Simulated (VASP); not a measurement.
# BePd (Pm-3m) in VASP: a series of runs, part 2 of 2

VASP 6.6.1. The steps go on from the part before.

## 4. Single point, PBEsol

This run uses another cell than the first one, of 10.84 Å³/atom.

INCAR

```
SYSTEM = BePd
PREC     = Accurate       ! precision mode
ENCUT    = 520            ! plane-wave cutoff, eV
EDIFF    = 1E-6           ! SCF threshold, eV
ISMEAR   = -1             ! smearing method
SIGMA    = 0.05           ! smearing width, eV
LREAL    = .False.        ! projectors in reciprocal space
LASPH    = .True.         ! aspherical terms in the spheres
NELM     = 100            ! most SCF steps
ALGO     = Normal         ! electronic algorithm
ISIF     = 2              ! what is computed and relaxed
LWAVE    = .False.        ! write WAVECAR
LCHARG   = .False.        ! write CHGCAR
GGA      = PS             ! functional
NBANDS   = 13             ! bands
```

KPOINTS

```
regular mesh
0
Gamma
  16 16 16
  0 0 0
```

POSCAR

```
BePd
1.0
    2.7882891759      0.0000000000      0.0000000000
    0.0000000000      2.7882891759      0.0000000000
    0.0000000000      0.0000000000      2.7882891759
Be Pd
1 1
Direct
    0.0000000000      0.0000000000      0.0000000000
    0.5000000000      0.5000000000      0.5000000000
```

Potentials or basis: VASP PAW PBE potentials, release 64 (Be, Pd).

Started as:

```console
$ cat potpaw_PBE.64/Be/POTCAR potpaw_PBE.64/Pd/POTCAR > POTCAR
$ mpirun -np 1 vasp_std > vasp.out
```

OUTCAR:

```text
SYSTEM = BePd
   PREC = Accurate
   ENCUT = 520
   EDIFF = 1E-6
   ISMEAR = -1
   LREAL = .False.
   LASPH = .True.
   NELM = 100
   ISIF = 2
   GGA = PS

 ion  position               nearest neighbor table
   1  0.000  0.000  0.000-   2 2.41   2 2.41   2 2.41   2 2.41   2 2.41   2 2.41   2 2.41   2 2.41

   2  0.500  0.500  0.500-   1 2.41   1 2.41   1 2.41   1 2.41   1 2.41   1 2.41   1 2.41   1 2.41

  LATTYP: Found a simple cubic cell.
 ALAT       =     2.7882891759

  Lattice vectors:

 A1 = (   2.7882891759,   0.0000000000,   0.0000000000)
 A2 = (   0.0000000000,   2.7882891759,   0.0000000000)
 A3 = (   0.0000000000,   0.0000000000,   2.7882891759)

Analysis of symmetry for initial positions (statically):
=====================================================================
 Subroutine PRICEL returns:
 Original cell was already a primitive cell.

 Routine SETGRP: Setting up the symmetry group for a
 simple cubic supercell.

 Subroutine GETGRP returns: Found 48 space group operations
 (whereof 48 operations were pure point group operations)
 out of a pool of 48 trial point group operations.

[... 175 lines left out ...]
      5       7.8015      2.00000
      6       7.8015      2.00000
      7      15.6004      0.00000
      8      15.6004      0.00000
      9      15.6004      0.00000
     10      24.6620      0.00000
     11      24.6620      0.00000
     12      27.4627      0.00000
     13      33.8493      0.00000
[... 354 lines left out ...]
  band No.  band energies     occupation
      1       3.2922      2.00000
      2       4.7154      2.00000
      3       5.0830      2.00000
      4       6.2574      2.00000
      5       6.8268      2.00000
      6       7.7512      2.00000
      7      10.1666      1.28210
      8      18.9821      0.00000
      9      20.3843      0.00000
     10      22.2397      0.00000
     11      23.4998      0.00000
     12      25.7489      0.00000
     13      26.6411      0.00000

 [... further k-points ...]

------------------------ aborting loop because EDIFF is reached ----------------------------------------

  FORCE on cell =-STRESS in cart. coord.  units (eV):
  Direction    XX          YY          ZZ          XY          YZ          ZX
  --------------------------------------------------------------------------------------
  -------------------------------------------------------------------------------------
  Total        0.2848870      0.2848870      0.2848870      0.0000000     -0.0000000     -0.0000000
  in kB       21.0557079     21.0557079     21.0557079      0.0000000     -0.0000000     -0.0000000
  external PRESSURE =      21.0557079 kB  Pullay stress =       0.0000000 kB

 VOLUME and BASIS-vectors are now :
 -----------------------------------------------------------------------------
  energy-cutoff  :      520.00
  volume of cell :       21.68
      direct lattice vectors                 reciprocal lattice vectors
     2.788289176  0.000000000  0.000000000     0.358642858  0.000000000  0.000000000
     0.000000000  2.788289176  0.000000000     0.000000000  0.358642858  0.000000000
     0.000000000  0.000000000  2.788289176     0.000000000  0.000000000  0.358642858

 POSITION                                       TOTAL-FORCE (eV/Angst)
 -----------------------------------------------------------------------------------
      0.00000      0.00000      0.00000         0.000000      0.000000      0.000000
      1.39414      1.39414      1.39414         0.000000      0.000000      0.000000
 -----------------------------------------------------------------------------------
    total drift:                                0.000000     -0.000000     -0.000000

  FREE ENERGIE OF THE ION-ELECTRON SYSTEM (eV)
  ---------------------------------------------------
  free  energy   TOTEN  =       -11.2115164350 eV

  energy  without entropy=      -11.2047238974  energy(sigma->0) =      -11.20812017
```

stdout:

```text
POSCAR found type information on POSCAR BePd
 POSCAR found :  2 types and       2 ions
 scaLAPACK will be used
 -----------------------------------------------------------------------------
|                                                                             |
|                                                                             |
|     You enforced a specific xc type in the INCAR file but a different       |
|     I HOPE YOU KNOW WHAT YOU ARE DOING!                                     |
|                                                                             |
 -----------------------------------------------------------------------------

 LDA part: xc-table for (Slater+PW92), standard interpolation
 POSCAR, INCAR and KPOINTS ok, starting setup
 FFT: planning ... GRIDC
 FFT: planning ... GRID_SOFT
 FFT: planning ... GRID
 WAVECAR not read
 entering main loop
```

Wall time 15 s (1 thread of Intel Xeon Platinum 8559C (Emerald Rapids), shared host); peak memory 0.17 GiB.

Results:

| Item | Value |
| --- | --- |
| Free energy | -11.2115 eV |
| Pressure | 2.1 GPa |
| Band gap on the k mesh | zero (bands 6 and 7 overlap by 6.18 eV) |

Levels at points of the mesh, in eV from the Fermi level:
| k point | band 4 | band 5 | band 6 | band 7 | band 8 | band 9 |
| --- | --- | --- | --- | --- | --- | --- |
| (0.00, 0.00, 0.00) | -2.39 | -2.39 | -2.39 | 5.40 | 5.40 | 5.40 |
| (0.50, 0.00, 0.00) | -4.01 | -4.01 | -2.25 | 0.00 | 10.41 | 10.41 |
| (0.50, 0.50, 0.00) | -3.46 | -1.97 | -1.97 | -1.31 | 5.61 | 6.26 |
| (0.50, 0.50, 0.50) | -1.24 | -1.24 | 4.87 | 5.62 | 5.62 | 5.62 |

Caveat: the PAW data sets were made with another functional, which shifts forces and pressure a little.

## 5. Single point, PBEsol

This run uses another cell than the first one, of 10.95 Å³/atom.

INCAR

```
SYSTEM = BePd
PREC = Accurate
ENCUT = 520
EDIFF = 1E-6
ISMEAR = -1
SIGMA = 0.05
LREAL = .FALSE.
LASPH = .TRUE.
NELM = 100
ALGO = Normal
ISIF = 2
LWAVE = .FALSE.
LCHARG = .FALSE.
GGA = PS
NBANDS = 13
```

KPOINTS

```
regular mesh
0
G
  16 16 16
  0 0 0
```

POSCAR

```
BePd
1.0
    2.7978715238      0.0000000000      0.0000000000
    0.0000000000      2.7978715238      0.0000000000
    0.0000000000      0.0000000000      2.7978715238
Be Pd
1 1
Direct
    0.0000000000      0.0000000000      0.0000000000
    0.5000000000      0.5000000000      0.5000000000
```

Started as:

```console
$ cat potpaw_PBE.64/Be/POTCAR potpaw_PBE.64/Pd/POTCAR > POTCAR
$ mpirun -np 1 vasp_std > vasp.out
```

It took 14 s on 1 thread of Intel Xeon Platinum 8559C (Emerald Rapids), shared host; peak memory 0.17 GiB.

It converged, with:

| Quantity | Value |
| --- | --- |
| Free energy | -11.2131 eV |
| Pressure | 0.1 GPa |
| Band gap on the k mesh | zero (bands 6 and 7 overlap by 6.13 eV) |

Levels at points of the mesh, in eV from the Fermi level:
```csv
k point,band 2,band 3,band 4,band 5,band 6,band 7,band 8,band 9,band 10,band 11
"(0.00, 0.00, 0.00)",-5.73,-5.73,-2.37,-2.37,-2.37,5.39,5.39,5.39,14.39,14.39
"(0.50, 0.00, 0.00)",-5.24,-4.77,-3.96,-3.96,-2.22,-0.01,10.34,10.34,11.40,14.75
"(0.50, 0.50, 0.00)",-4.99,-3.41,-3.41,-1.93,-1.93,-1.30,5.54,6.18,8.86,15.86
"(0.50, 0.50, 0.50)",-6.54,-6.54,-1.23,-1.23,4.83,5.60,5.60,5.60,6.83,6.83
```

Caveat: the PAW data sets were made with another functional, which shifts forces and pressure a little.

## 6. Relaxation of cell and atoms, PBEsol, target pressure 1 GPa, at which the enthalpy is minimised

This run uses another cell than the first one, of 10.95 Å³/atom.

INCAR

```
SYSTEM = BePd
PREC = Accurate
ENCUT = 600
EDIFF = 1E-7
ISMEAR = -1
SIGMA = 0.05
LREAL = .FALSE.
LASPH = .TRUE.
NELM = 100
ALGO = Normal
ISIF = 3
LWAVE = .FALSE.
LCHARG = .FALSE.
GGA = PS
IBRION = 2
NSW = 100
EDIFFG = -0.002
PSTRESS = 10.0
```

KPOINTS

```
Automatic mesh
0
G
  16 16 16
  0 0 0
```

POSCAR is that of step 5.

Potentials or basis: VASP PAW PBE potentials, release 64 (Be, Pd).

Started as:

```console
$ cat potpaw_PBE.64/Be/POTCAR potpaw_PBE.64/Pd/POTCAR > POTCAR
$ mpirun -np 1 vasp_std > vasp.out
```

Run time: 29 s. Hardware: 1 thread of Intel Xeon Platinum 8559C (Emerald Rapids), shared host; peak memory 0.18 GiB.

The run converged. Its results:

```yaml
Free_energy: -11.2130 eV
Relaxed_volume: 10.90 Å³/atom
Relaxed_cell: a = 2.793 Å, b = 2.793 Å, c = 2.793 Å, α = 90.00°, β = 90.00°, γ = 90.00°
Space_group_after_relaxing_to_0.1_Å: Pm-3m (No. 221)
Energy_change_on_relaxing_the_run_minimises_the_enthalpy: +0.2 meV/atom
Ionic_steps: 3
Pressure_after_relaxing: 1.0 GPa
Band_gap_on_the_k_mesh: zero (bands 6 and 7 overlap by 6.16 eV)
```

Step by step:
```
step  energy change (eV)  largest force (eV/Å)  pressure (GPa)  volume (Å³)
   1              0.0000                0.0000            0.07        21.90
   2              0.0012                0.0000            1.87        21.70
   3              0.0004                0.0000            1.01        21.80
```

Final structure:
```yaml
crystal:
  lattice:
    - [2.79335, 0.00000, 0.00000]
    - [0.00000, 2.79335, 0.00000]
    - [0.00000, 0.00000, 2.79335]
  atoms:
    - { symbol: Be, position: [0.00000, 0.00000, 0.00000] }
    - { symbol: Pd, position: [0.50000, 0.50000, 0.50000] }
```

Levels at points of the mesh, in eV from the Fermi level:
| k point | band 4 | band 5 | band 6 | band 7 | band 8 | band 9 |
| --- | --- | --- | --- | --- | --- | --- |
| (0.00, 0.00, 0.00) | -2.38 | -2.38 | -2.38 | 5.40 | 5.40 | 5.40 |
| (0.50, 0.00, 0.00) | -3.99 | -3.99 | -2.23 | -0.01 | 10.37 | 10.37 |
| (0.50, 0.50, 0.00) | -3.43 | -1.95 | -1.95 | -1.31 | 5.57 | 6.22 |
| (0.50, 0.50, 0.50) | -1.23 | -1.23 | 4.85 | 5.61 | 5.61 | 5.61 |

Caveat: the cell is relaxed towards a set pressure, so the run minimises the enthalpy, not the energy; the PAW data sets were made with another functional, which shifts forces and pressure a little.

## 7. Summary

| task | cell | cutoff (eV) | gap on the mesh (eV) | pressure (GPa) |
| --- | --- | --- | --- | --- |
| single point | a = 2.779 Å, 2 atoms | 520 | none | 4.1 |
| single point | a = 2.793 Å, 2 atoms | 520 | none | 1.1 |
| single point | a = 2.788 Å, 2 atoms | 520 | none | 2.1 |
| single point | a = 2.798 Å, 2 atoms | 520 | none | 0.1 |
| relaxation of cell and atoms | relaxed to 1 GPa from a = 2.798 Å, 2 atoms | 600 | none | 1.0 |

Alike in all rows: level PBEsol; potentials or basis VASP PAW PBE potentials, release 64 (Be, Pd); no spin polarisation; k mesh 16 × 16 × 16; smearing fermi-dirac 0.05 eV.

Caveats: the PAW data sets were made with another functional, which shifts forces and pressure a little; the cell stands under pressure (at least some runs); the cell is relaxed towards a set pressure, so the run minimises the enthalpy, not the energy (at least some runs).

Total energies depend on the potentials used, so only differences within one code and one set of settings carry meaning.
